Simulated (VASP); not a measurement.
# SrCd (R-3m) in VASP: further runs, part 2 of 2

VASP 6.6.1.

### Step 6. Single point, PBEsol

Contents of INCAR:

```
PREC = Accurate
ENCUT = 520
EDIFF = 1E-6
ISMEAR = 0
SIGMA = 0.15
LREAL = F
LASPH = T
NELM = 60
ALGO = Fast
ISIF = 2
LWAVE = F
LCHARG = F
GGA = PS
NBANDS = 18
```

Contents of KPOINTS:

```
regular mesh
0
Gamma
  14 14 14
```

Contents of POSCAR:

```
SrCd
1.0
    4.0145439810     -0.2112917885     -0.2112917885
   -0.2112917885      4.0145439810     -0.2112917885
   -0.2112917885     -0.2112917885      4.0145439810
Sr Cd
1 1
Direct
    0.5000000000      0.5000000000      0.5000000000
    0.0000000000      0.0000000000      0.0000000000
```

Potentials or basis: VASP PAW PBE potentials, release 64 (Sr_sv, Cd).

Command:

```console
$ cat potpaw_PBE.64/Sr_sv/POTCAR potpaw_PBE.64/Cd/POTCAR > POTCAR
$ mpirun -np 1 vasp_std > vasp.out
```

OUTCAR:

```text
PREC = Accurate
   ENCUT = 520
   EDIFF = 1E-6
   ISMEAR = 0
   LREAL = F
   LASPH = T
   NELM = 60
   ISIF = 2
   GGA = PS

 ion  position               nearest neighbor table
   1  0.500  0.500  0.500-   2 3.11   2 3.11   2 3.60   2 3.60   2 3.60   2 3.60   2 3.60   2 3.60

   2  0.000  0.000  0.000-   1 3.11   1 3.11   1 3.60   1 3.60   1 3.60   1 3.60   1 3.60   1 3.60

  LATTYP: Found a trigonal (rhomboedric) cell.
 ALAT       =     4.0256492414
 COS(alpha) =    -0.1019283747

  Lattice vectors:

 A1 = (   4.0145439810,  -0.2112917885,  -0.2112917885)
 A2 = (  -0.2112917885,   4.0145439810,  -0.2112917885)
 A3 = (  -0.2112917885,  -0.2112917885,   4.0145439810)

Analysis of symmetry for initial positions (statically):
=====================================================================
 Subroutine PRICEL returns:
 Original cell was already a primitive cell.

 Routine SETGRP: Setting up the symmetry group for a
 trigonal (rhombohedral) supercell.

 Subroutine GETGRP returns: Found 12 space group operations
 (whereof 12 operations were pure point group operations)
 out of a pool of 12 trial point group operations.

The static configuration has the point symmetry D_3d.

Analysis of symmetry for dynamics (positions and initial velocities):
=====================================================================
 Subroutine PRICEL returns:
 Original cell was already a primitive cell.

 Routine SETGRP: Setting up the symmetry group for a
 trigonal (rhombohedral) supercell.

 Subroutine GETGRP returns: Found 12 space group operations
 (whereof 12 operations were pure point group operations)
 out of a pool of 12 trial point group operations.

The dynamic configuration has the point symmetry D_3d.

 Subroutine INISYM returns: Found 12 space group operations
[... 111 lines left out ...]
   EFERMI =   0.00;   METHOD = LEGACY
   ISMEAR =     0;   SIGMA  =   0.15  broadening in eV -4-tet -1-fermi 0-gaus
   EFERMI_NEDOS =   21; number of points for ismear=-14 and -15
   IALGO  =     68    algorithm
   IMIX   =      4    mixing-type and parameters
     AMIX     =   0.40;   BMIX     =  1.00
     AMIX_MAG =   1.60;   BMIX_MAG =  1.00
  volume/ion in A,a.u.               =      32.07       216.43
  Fermi-wavevector in a.u.,A,eV,Ry     =   1.145944  2.165521 17.867009  1.313188
  Thomas-Fermi vector in A             =   2.282631
   LORBIT       =      0    0 simple, 1 ext, 2 COOP (PROOUT), +10 PAW based schemes
   GGA     = PS    functional components
   LHFCALC =     F    Hartree Fock is set to
   AEXX    =    0.0000 exact exchange contribution
   IVDW    =     0    specifies the selected vdW correction
   LEPSILON=     F    determine dielectric tensor
   LRPA    =     F    only Hartree local field effects (RPA)
 non-spin polarized calculation
 RMM-DIIS sequential band-by-band and
 Gauss-broadening in eV      SIGMA  =   0.15
  energy-cutoff  :      520.00
  volume of cell :       64.14
 maximum number of plane-waves:      1750
 NGX is ok and might be reduce to    30
   NGX = 15   NGY = 15   NGZ = 15

 number of electron      22.0000010 magnetization

 Free energy of the ion-electron system (eV)
  ---------------------------------------------------
  ext. energy  EPLUGINS =         0.00000000
  ---------------------------------------------------
  free energy    TOTEN  =        -3.49994765 eV

  energy without entropy =       -3.48507270  energy(sigma->0) =       -3.49251018

 E-fermi :   2.1829     XC(G=0):  -9.2752

 val. band max:        2.1828654753   @ k =   0.5000   0.4286   0.2143
 cond. band min:       2.1970107587   @ k =  -0.3571   0.4286   0.2857
 fundamental gap:      0.0141452834
 Fermi energy:         2.1829249498

 k-point     1 :       0.0000    0.0000    0.0000
  band No.  band energies     occupation
      1     -33.5466      2.00000
      2     -15.5850      2.00000
      3     -15.4838      2.00000
      4     -15.4838      2.00000
      5      -6.5454      2.00000
      6      -6.5454      2.00000
[... 481 lines left out ...]
      5      -6.5072      2.00000
      6      -6.4824      2.00000
[... 10 lines left out ...]
     17       8.1127      0.00000
     18       9.4873      0.00000

 [... further k-points ...]

------------------------ aborting loop because EDIFF is reached ----------------------------------------

  FORCE on cell =-STRESS in cart. coord.  units (eV):
  Direction    XX          YY          ZZ          XY          YZ          ZX
  --------------------------------------------------------------------------------------
  -------------------------------------------------------------------------------------
  Total        0.2258407      0.2258407      0.2258407      1.2701107      1.2701107      1.2701107
  in kB        5.6409990      5.6409990      5.6409990     31.7245438     31.7245438     31.7245438
  external PRESSURE =       5.6409990 kB  Pullay stress =       0.0000000 kB

 VOLUME and BASIS-vectors are now :
 -----------------------------------------------------------------------------
  energy-cutoff  :      520.00
  volume of cell :       64.14
      direct lattice vectors                 reciprocal lattice vectors
     4.014543981 -0.211291788 -0.211291788     0.250559555  0.013919975  0.013919975
    -0.211291788  4.014543981 -0.211291788     0.013919975  0.250559555  0.013919975
    -0.211291788 -0.211291788  4.014543981     0.013919975  0.013919975  0.250559555

 POSITION                                       TOTAL-FORCE (eV/Angst)
 -----------------------------------------------------------------------------------
      1.79598      1.79598      1.79598         0.000000     -0.000000     -0.000000
      0.00000      0.00000      0.00000         0.000000      0.000000      0.000000
 -----------------------------------------------------------------------------------
    total drift:                               -0.000000      0.000000      0.000000

  FREE ENERGIE OF THE ION-ELECTRON SYSTEM (eV)
  ---------------------------------------------------
  free  energy   TOTEN  =        -3.4999476501 eV

  energy  without entropy=       -3.4850727032  energy(sigma->0) =       -3.49251018
```

OSZICAR:

```text
N       E                     dE             d eps       ncg     rms          rms(c)
DAV:   1     0.136085674275E+03    0.13609E+03   -0.11329E+04 10488   0.113E+03
DAV:   2     0.319237290324E+01   -0.13289E+03   -0.12910E+03 11182   0.284E+02
DAV:   3    -0.355562141510E+01   -0.67480E+01   -0.67083E+01 17606   0.555E+01
DAV:   4    -0.366672286099E+01   -0.11110E+00   -0.11081E+00 12524   0.497E+00
DAV:   5    -0.366816994562E+01   -0.14471E-02   -0.14466E-02 14168   0.445E-01    0.178E+01
RMM:   6    -0.350712247153E+01    0.16105E+00   -0.50426E-01 10702   0.513E+00    0.963E+00
RMM:   7    -0.350096175259E+01    0.61607E-02   -0.78795E-02 11654   0.176E+00    0.148E+00
RMM:   8    -0.349977680256E+01    0.11850E-02   -0.13046E-02 13202   0.105E+00    0.230E-01
RMM:   9    -0.349987345441E+01   -0.96652E-04   -0.20078E-03 14458   0.292E-01    0.715E-02
RMM:  10    -0.349991120464E+01   -0.37750E-04   -0.51195E-04 15543   0.143E-01    0.307E-02
RMM:  11    -0.349993980171E+01   -0.28597E-04   -0.15044E-04 16564   0.585E-02    0.310E-02
RMM:  12    -0.349994404189E+01   -0.42402E-05   -0.59773E-05 16504   0.378E-02    0.341E-03
RMM:  13    -0.349994599380E+01   -0.19519E-05   -0.18909E-05 14819   0.181E-02    0.395E-03
RMM:  14    -0.349994720140E+01   -0.12076E-05   -0.70930E-06 12589   0.107E-02    0.860E-04
RMM:  15    -0.349994765006E+01   -0.44867E-06   -0.28738E-06  9736   0.609E-03
   1 F= -.34999477E+01 E0= -.34925102E+01  d E =-.148749E-01
```

stdout:

```text
POSCAR found type information on POSCAR SrCd
 POSCAR found :  2 types and       2 ions
 scaLAPACK will be used
 -----------------------------------------------------------------------------
|                                                                             |
|                                                                             |
[... 21 lines left out ...]
WARNING in EDDRMM: call to ZHEGV failed, returncode =   8  4     18
WARNING in EDDRMM: call to ZHEGV failed, returncode =   8  4     12
WARNING in EDDRMM: call to ZHEGV failed, returncode =   6  3     12
WARNING in EDDRMM: call to ZHEGV failed, returncode =   6  3     17
WARNING in EDDRMM: call to ZHEGV failed, returncode =   8  4     15
WARNING in EDDRMM: call to ZHEGV failed, returncode =   6  3     12
WARNING in EDDRMM: call to ZHEGV failed, returncode =   6  3     15
WARNING in EDDRMM: call to ZHEGV failed, returncode =   8  4     16
```

It took 4.6 min on 1 thread of AMD EPYC 7R13 (Zen 3), shared host; peak memory 0.42 GiB.

What came out:

```yaml
Free_energy: -3.4999 eV
Pressure: 0.6 GPa
Band_gap_on_the_k_mesh: zero (bands 11 and 12 overlap by 2.29 eV)
```

Levels at points of the mesh, in eV from the Fermi level:
```tsv
k point	band 9	band 10	band 11	band 12	band 13	band 14
(0.00, 0.00, 0.00)	-8.50	-5.85	1.40	1.40	4.06	4.06
(0.50, 0.00, 0.00)	-8.47	-3.58	-2.43	1.43	1.79	3.01
(0.50, 0.50, 0.00)	-8.42	-3.24	-0.42	0.50	1.07	3.72
(0.50, 0.50, 0.50)	-8.42	-0.98	-0.98	-0.90	-0.46	4.08
```

Caveat: the PAW data sets were made with another functional, which shifts forces and pressure a little.

### Step 7. Summary

| cell | gap on the mesh (eV) | pressure (GPa) |
| --- | --- | --- |
| a = 4.368 Å, angles 109.5°, 2 atoms | none | 34.1 |
| a = 4.100 Å, angles 101.4°, 2 atoms | none | 4.5 |
| a = 4.116 Å, angles 75.7°, 2 atoms | none | 2.5 |
| a = 4.210 Å, angles 105.7°, 2 atoms | none | 13.0 |
| a = 4.026 Å, angles 95.9°, 2 atoms | none | 0.6 |

Alike in all rows: task single point; level PBEsol; potentials or basis VASP PAW PBE potentials, release 64 (Sr_sv, Cd); no spin polarisation; k mesh 14 × 14 × 14; cutoff (eV) 520; smearing gaussian 0.15 eV.

Caveats: the PAW data sets were made with another functional, which shifts forces and pressure a little; the cell stands under pressure (at least some runs).

Absolute energies hang on the potentials; compare differences alone.
